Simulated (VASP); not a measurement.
# CaHN (I4mm) in VASP: a series of runs

Runs on CaHN. Level: r2SCAN. Tasks: single point.

All numbers are computed with VASP 6.6.1; they aren't measurements. Logs are shortened: lines on timing, memory, paths and dates and some standing lists are left out, and cuts for length are marked.

### 1 The cell of the first run

The structure is tetragonal, space group I4mm (No. 107). The conventional cell has a = 3.522 Å, b = 3.522 Å, c = 5.743 Å, α = 90.00°, β = 90.00°, γ = 90.00°. Ca (site symmetry 4mm) has 5 N at 2.32 to 2.55 Å and 5 H at 2.39 to 2.54 Å within 3.1 Å. H (site symmetry 4mm) has 1 N at 1.03 Å within 1.4 Å. N (site symmetry 4mm) has 1 H at 1.03 Å within 1.4 Å.

### 2 Single point, r2SCAN

File POSCAR:

```
CaHN
1.0
    3.5222187378      0.0000000000      0.0000000000
    0.0000000000      3.5222187378      0.0000000000
    0.0000000000      0.0000000000      5.7428766040
Ca H N
2 2 2
Direct
    0.0000000000      0.0000000000      0.0543849772
    0.5000000000      0.5000000000      0.5543849772
    0.5000000000      0.5000000000      0.1375563713
    0.0000000000      0.0000000000      0.6375563713
    0.0000000000      0.0000000000      0.4580596514
    0.5000000000      0.5000000000      0.9580596514
```

File INCAR.step1:

```
SYSTEM = CaHN
PREC = Accurate
ENCUT = 520
ISMEAR = 0
SIGMA = 0.02
LREAL = .False.
LASPH = .True.
NELM = 80
NBANDS = 25
GGA = PE
ALGO = Normal
EDIFF = 1E-4
LWAVE = .True.
LCHARG = .False.
```

File INCAR.step2:

```
SYSTEM = CaHN
PREC = Accurate
ENCUT = 520
EDIFF = 1E-7
ISMEAR = 0
SIGMA = 0.02
LREAL = .False.
LASPH = .True.
NELM = 80
ALGO = Normal
ISIF = 2
LWAVE = .False.
LCHARG = .False.
METAGGA = R2SCAN
LMIXTAU = .True.
NBANDS = 25
ISTART = 1
```

File KPOINTS:

```
Automatic mesh
0
Gamma
  6 6 4
  0 0 0
```

Potentials or basis: VASP PAW PBE potentials, release 64 (Ca_sv, H, N).

Launch:

```console
cat potpaw_PBE.64/Ca_sv/POTCAR potpaw_PBE.64/H/POTCAR potpaw_PBE.64/N/POTCAR > POTCAR
cp INCAR.step1 INCAR
mpirun -np 1 vasp_std > vasp.out
cp INCAR.step2 INCAR
mpirun -np 1 vasp_std > vasp.out
```

OUTCAR:

```text
SYSTEM = CaHN
   PREC = Accurate
   ENCUT = 520
   EDIFF = 1E-7
   ISMEAR = 0
   LREAL = .False.
   LASPH = .True.
   NELM = 80
   ISIF = 2
   METAGGA = R2SCAN
   ISTART = 1

 ion  position               nearest neighbor table
   1  0.000  0.000  0.054-   5 2.32
   2  0.500  0.500  0.554-   6 2.32
   3  0.500  0.500  0.138-   6 1.03
   4  0.000  0.000  0.638-   5 1.03
   5  0.000  0.000  0.458-   4 1.03   1 2.32
   6  0.500  0.500  0.958-   3 1.03   2 2.32

  LATTYP: Found a simple tetragonal cell.
 ALAT       =     3.5222187378
 C/A-ratio  =     1.6304713113

  Lattice vectors:

 A1 = (   3.5222187378,   0.0000000000,   0.0000000000)
 A2 = (   0.0000000000,   3.5222187378,   0.0000000000)
 A3 = (   0.0000000000,   0.0000000000,   5.7428766040)

Analysis of symmetry for initial positions (statically):
=====================================================================
 Subroutine PRICEL returns following result:

  LATTYP: Found a body centered tetragonal cell.
 ALAT       =     3.5222187378
 C/A-ratio  =     1.6304713113

  Lattice vectors:

 A1 = (   1.7611093689,  -1.7611093689,  -2.8714383020)
 A2 = (  -1.7611093689,   1.7611093689,  -2.8714383020)
 A3 = (   1.7611093689,   1.7611093689,   2.8714383020)

   2 primitive cells build up your supercell.

 Routine SETGRP: Setting up the symmetry group for a
 simple tetragonal supercell.

 Subroutine GETGRP returns: Found  8 space group operations
 (whereof  8 operations were pure point group operations)
 out of a pool of 16 trial point group operations.

The static configuration has the point symmetry C_4v.

Analysis of symmetry for dynamics (positions and initial velocities):
=====================================================================
 Subroutine PRICEL returns following result:

  LATTYP: Found a body centered tetragonal cell.
 ALAT       =     3.5222187378
 C/A-ratio  =     1.6304713113

  Lattice vectors:

 A1 = (   1.7611093689,  -1.7611093689,  -2.8714383020)
 A2 = (  -1.7611093689,   1.7611093689,  -2.8714383020)
 A3 = (   1.7611093689,   1.7611093689,   2.8714383020)

   2 primitive cells build up your supercell.

 Routine SETGRP: Setting up the symmetry group for a
 simple tetragonal supercell.

 Subroutine GETGRP returns: Found  8 space group operations
 (whereof  8 operations were pure point group operations)
 out of a pool of 16 trial point group operations.

The dynamic configuration has the point symmetry C_4v.

 Subroutine INISYM returns: Found  8 space group operations
 (whereof  8 operations are pure point group operations),
 and found     2 'primitive' translations

----------------------------------------------------------------------------------------

                                     Primitive cell

  volume of cell :      35.6231

  direct lattice vectors                    reciprocal lattice vectors
     1.761109369 -1.761109369 -2.871438302     0.283911953  0.000000000 -0.174128763
    -1.761109369  1.761109369 -2.871438302     0.000000000  0.283911953 -0.174128763
     1.761109369  1.761109369  2.871438302     0.283911953  0.283911953  0.000000000

  length of vectors
     3.801074893  3.801074893  3.801074893     0.333056787  0.333056787  0.401512134

  position of ions in fractional coordinates (direct lattice)
     0.945615023  0.945615023  0.000000000
     0.362443629  0.362443629  0.000000000
     0.541940349  0.541940349  0.000000000

  ion indices of the primitive-cell ions
   primitive index   ion index
                 1           1
                 2           4
                 3           5

----------------------------------------------------------------------------------------

 KPOINTS: Automatic mesh

Automatic generation of k-mesh.
 Grid dimensions read from file:
 generate k-points for:    6    6    4

 Generating k-lattice:

  Cartesian coordinates                     Fractional coordinates (reciprocal lattice)
     0.047318659  0.000000000  0.000000000     0.166666667  0.000000000  0.000000000
     0.000000000  0.047318659  0.000000000     0.000000000  0.166666667  0.000000000
     0.000000000  0.000000000  0.043532191     0.000000000  0.000000000  0.250000000

  Length of vectors
     0.047318659  0.047318659  0.043532191

  Shift w.r.t. Gamma in fractional coordinates (k-lattice)
     0.000000000  0.000000000  0.000000000

 Subroutine IBZKPT returns following result:
 ===========================================

 Found     30 irreducible k-points:

 Following reciprocal coordinates:
            Coordinates               Weight
  0.000000  0.000000  0.000000      1.000000
  0.166667  0.000000  0.000000      4.000000
  0.333333  0.000000  0.000000      4.000000
  0.500000  0.000000  0.000000      2.000000
  0.166667  0.166667  0.000000      4.000000
  0.333333  0.166667  0.000000      8.000000
[... 16 lines left out ...]
  0.333333  0.000000  0.500000      4.000000
  0.500000  0.000000  0.500000      2.000000
 [... further k-points ...]
   k-points           NKPTS =     30   k-points in BZ     NKDIM =     30   number of bands    NBANDS=     25
   number of dos      NEDOS =    301   number of ions     NIONS =      6
   total plane-waves  NPLWV =  37632
   dimension x,y,z NGX =    28 NGY =   28 NGZ =   48
   dimension x,y,z NGXF=    56 NGYF=   56 NGZF=   96
   ions per type =               2   2   2
   NGX,Y,Z   is equivalent  to a cutoff of  13.22, 13.22, 13.90 a.u.
   NGXF,Y,Z  is equivalent  to a cutoff of  26.43, 26.43, 27.79 a.u.
 SYSTEM =  CaHN
   PREC   = accura    normal or accurate (medium, high low for compatibility)
   ISTART =      1    job   : 0-new  1-cont  2-samecut
   ICHARG =      0    charge: 1-file 2-atom 10-const
   ISPIN  =      1    spin polarized calculation?
   LNONCOLLINEAR =      F non collinear calculations
   LSORBIT =      F    spin-orbit coupling
   LASPH  =      T    aspherical Exc in radial PAW
   ENCUT  =  520.0 eV  38.22 Ry    6.18 a.u.   6.55  6.55 10.68*2*pi/ulx,y,z
   NELM   =     80;   NELMIN=  2; NELMDL=  0     # of ELM steps
   EDIFF  = 0.1E-06   stopping-criterion for ELM
   LREAL  =      F    real-space projection
   EDIFFG = 0.1E-05   stopping-criterion for IOM
   NSW    =      0    number of steps for IOM
   IBRION =     -1    ionic relax: 0-MD 1-quasi-New 2-CG
   NFREE  =      0    steps in history (QN), initial steepest desc. (CG)
   ISIF   =      2    stress and relaxation
   ISYM   =      2    0-nonsym 1-usesym 2-fastsym
   POTIM  = 0.5000    time-step for ionic-motion
   TEBEG  =    0.0;   TEEND  =   0.0 temperature during run
   PSTRESS=    0.0 pullay stress
   NELECT =      32.0000    total number of electrons
   NUPDOWN=      -1.0000    fix difference up-down
   EMIN   =  10.00;   EMAX   =-10.00  energy-range for DOS
   EFERMI =   0.00;   METHOD = LEGACY
   ISMEAR =     0;   SIGMA  =   0.02  broadening in eV -4-tet -1-fermi 0-gaus
   EFERMI_NEDOS =   21; number of points for ismear=-14 and -15
   IALGO  =     38    algorithm
   IMIX   =      4    mixing-type and parameters
     AMIX     =   0.40;   BMIX     =  1.00
     AMIX_MAG =   1.60;   BMIX_MAG =  1.00
  volume/ion in A,a.u.               =      11.87        80.13
  Fermi-wavevector in a.u.,A,eV,Ry     =   1.253730  2.369207 21.386176  1.571840
  Thomas-Fermi vector in A             =   2.387569
   LORBIT       =      0    0 simple, 1 ext, 2 COOP (PROOUT), +10 PAW based schemes
   METAGGA = R2SCAN    functional components
   LHFCALC =     F    Hartree Fock is set to
   AEXX    =    0.0000 exact exchange contribution
   IVDW    =     0    specifies the selected vdW correction
   LEPSILON=     F    determine dielectric tensor
   LRPA    =     F    only Hartree local field effects (RPA)
 non-spin polarized calculation
 Gauss-broadening in eV      SIGMA  =   0.02
  energy-cutoff  :      520.00
  volume of cell :       71.25
 maximum number of plane-waves:      1945
 NGX is ok and might be reduce to    28
   NGX = 13   NGY = 13   NGZ = 21

 number of electron      32.0000000 magnetization

 Free energy of the ion-electron system (eV)
  ---------------------------------------------------
  ext. energy  EPLUGINS =         0.00000000
  ---------------------------------------------------
  free energy    TOTEN  =       -44.59217316 eV

  energy without entropy =      -44.59217316  energy(sigma->0) =      -44.59217316

 E-fermi :   2.5904     XC(G=0): -10.3302

 val. band max:        2.4220756714   @ k =   0.0000   0.0000   0.0000
 cond. band min:       5.0605929345   @ k =   0.0000   0.0000   0.0000
 fundamental gap:      2.6385172631
 Fermi energy:         2.5903711322

 k-point     1 :       0.0000    0.0000    0.0000
  band No.  band energies     occupation
      1     -38.1873      2.00000
      2     -38.1524      2.00000
      3     -18.6427      2.00000
      4     -18.3297      2.00000
      5     -18.2595      2.00000
      6     -18.2595      2.00000
[... 17 lines left out ...]
     24       9.4142      0.00000
     25       9.9768      0.00000

 k-point     2 :       0.1667    0.0000    0.0000
  band No.  band energies     occupation
      1     -38.1797      2.00000
      2     -38.1494      2.00000
      3     -18.6171      2.00000
      4     -18.3478      2.00000
      5     -18.3461      2.00000
      6     -18.2909      2.00000
[... 17 lines left out ...]
     24      10.1378      0.00000
     25      10.2257      0.00000

 k-point     3 :       0.3333    0.0000    0.0000
  band No.  band energies     occupation
      1     -38.1628      2.00000
      2     -38.1453      2.00000
      3     -18.5763      2.00000
      4     -18.5022      2.00000
      5     -18.4883      2.00000
      6     -18.3777      2.00000
[... 17 lines left out ...]
     24       9.9897      0.00000
     25      10.6341      0.00000

 k-point     4 :       0.5000    0.0000    0.0000
  band No.  band energies     occupation
      1     -38.1487      2.00000
      2     -38.1487      2.00000
      3     -18.6092      2.00000
      4     -18.6092      2.00000
      5     -18.4441      2.00000
      6     -18.4441      2.00000
[... 17 lines left out ...]
     24       9.8970      0.00000
     25      11.5466      0.00000

 k-point     5 :       0.1667    0.1667    0.0000
  band No.  band energies     occupation
      1     -38.1725      2.00000
      2     -38.1463      2.00000
      3     -18.5932      2.00000
      4     -18.3606      2.00000
      5     -18.3360      2.00000
      6     -18.3175      2.00000
[... 17 lines left out ...]
     24       9.7839      0.00000
     25      10.2129      0.00000

 k-point     6 :       0.3333    0.1667    0.0000
  band No.  band energies     occupation
      1     -38.1567      2.00000
      2     -38.1415      2.00000
      3     -18.5478      2.00000
      4     -18.4829      2.00000
      5     -18.4649      2.00000
      6     -18.3810      2.00000
[... 17 lines left out ...]
     24      10.0818      0.00000
     25      10.1036      0.00000
[... 393 lines left out ...]
 k-point    21 :       0.0000    0.0000    0.5000
  band No.  band energies     occupation
      1     -38.1698      2.00000
      2     -38.1698      2.00000
      3     -18.5088      2.00000
      4     -18.5088      2.00000
      5     -18.2240      2.00000
      6     -18.2240      2.00000
[... 17 lines left out ...]
     24       9.5132      0.00000
     25       9.6840      0.00000

 k-point    22 :       0.1667    0.0000    0.5000
  band No.  band energies     occupation
      1     -38.1646      2.00000
      2     -38.1646      2.00000
      3     -18.5351      2.00000
      4     -18.5351      2.00000
      5     -18.2845      2.00000
      6     -18.2845      2.00000
[... 17 lines left out ...]
     24       9.2926      0.00000
     25      10.3307      0.00000

 k-point    23 :       0.3333    0.0000    0.5000
  band No.  band energies     occupation
      1     -38.1540      2.00000
      2     -38.1540      2.00000
      3     -18.6396      2.00000
      4     -18.6396      2.00000
      5     -18.3442      2.00000
      6     -18.3442      2.00000
[... 17 lines left out ...]
     24       9.4399      0.00000
     25      10.9447      0.00000

 k-point    24 :       0.5000    0.0000    0.5000
  band No.  band energies     occupation
      1     -38.1487      2.00000
      2     -38.1487      2.00000
      3     -18.7088      2.00000
      4     -18.7088      2.00000
      5     -18.3530      2.00000
      6     -18.3530      2.00000
[... 17 lines left out ...]
     24       9.9627      0.00000
     25      11.0924      0.00000

 [... further k-points ...]
[... 5 lines left out ...]
  --------------------------------------------------------------------------------------
  -------------------------------------------------------------------------------------
  Total        0.0345638      0.0345638     -0.6557568      0.0000000      0.0000000      0.0000000
  in kB        0.7772673      0.7772673    -14.7465786      0.0000000      0.0000000      0.0000000
  external PRESSURE =      -4.3973480 kB  Pullay stress =       0.0000000 kB

 VOLUME and BASIS-vectors are now :
 -----------------------------------------------------------------------------
  energy-cutoff  :      520.00
  volume of cell :       71.25
      direct lattice vectors                 reciprocal lattice vectors
     3.522218738  0.000000000  0.000000000     0.283911953  0.000000000  0.000000000
     0.000000000  3.522218738  0.000000000     0.000000000  0.283911953  0.000000000
     0.000000000  0.000000000  5.742876604     0.000000000  0.000000000  0.174128763

 POSITION                                       TOTAL-FORCE (eV/Angst)
 -----------------------------------------------------------------------------------
      0.00000      0.00000      0.31233        -0.000000     -0.000000     -0.044563
      1.76111      1.76111      3.18376        -0.000000     -0.000000     -0.044563
      1.76111      1.76111      0.78997         0.000000      0.000000      0.090813
      0.00000      0.00000      3.66141         0.000000      0.000000      0.090813
      0.00000      0.00000      2.63058         0.000000      0.000000     -0.046250
      1.76111      1.76111      5.50202         0.000000      0.000000     -0.046250
 -----------------------------------------------------------------------------------
    total drift:                                0.000000      0.000000      0.006166

  FREE ENERGIE OF THE ION-ELECTRON SYSTEM (eV)
  ---------------------------------------------------
  free  energy   TOTEN  =       -44.5921731604 eV

  energy  without entropy=      -44.5921731604  energy(sigma->0) =      -44.59217316
```

Run time: 3.2 min. Hardware: 1 thread of Intel Xeon Platinum 8259CL at 2.50GHz (Skylake/Cascade Lake), shared host; peak memory 0.22 GiB.

Results:

| Property | Result |
| --- | --- |
| Free energy | -44.5922 eV |
| Pressure | -0.4 GPa |
| Largest force | 0.091 eV/Å |
| Band gap on the k mesh | 2.64 eV |

Forces on the atoms (eV/Å):
```
Ca   0.000  0.000 -0.045
Ca   0.000  0.000 -0.045
H    0.000  0.000  0.091
H    0.000  0.000  0.091
N    0.000  0.000 -0.046
N    0.000  0.000 -0.046
```

Stress tensor (GPa, compression positive):
```
 0.08  0.00  0.00
 0.00  0.08  0.00
 0.00  0.00 -1.47
```

Caveat: the PAW data sets were made with another functional, which shifts forces and pressure a little. r2SCAN opens gaps a little over a GGA but as a rule still falls short of measured ones.

(Continued in part 2 of 2.)
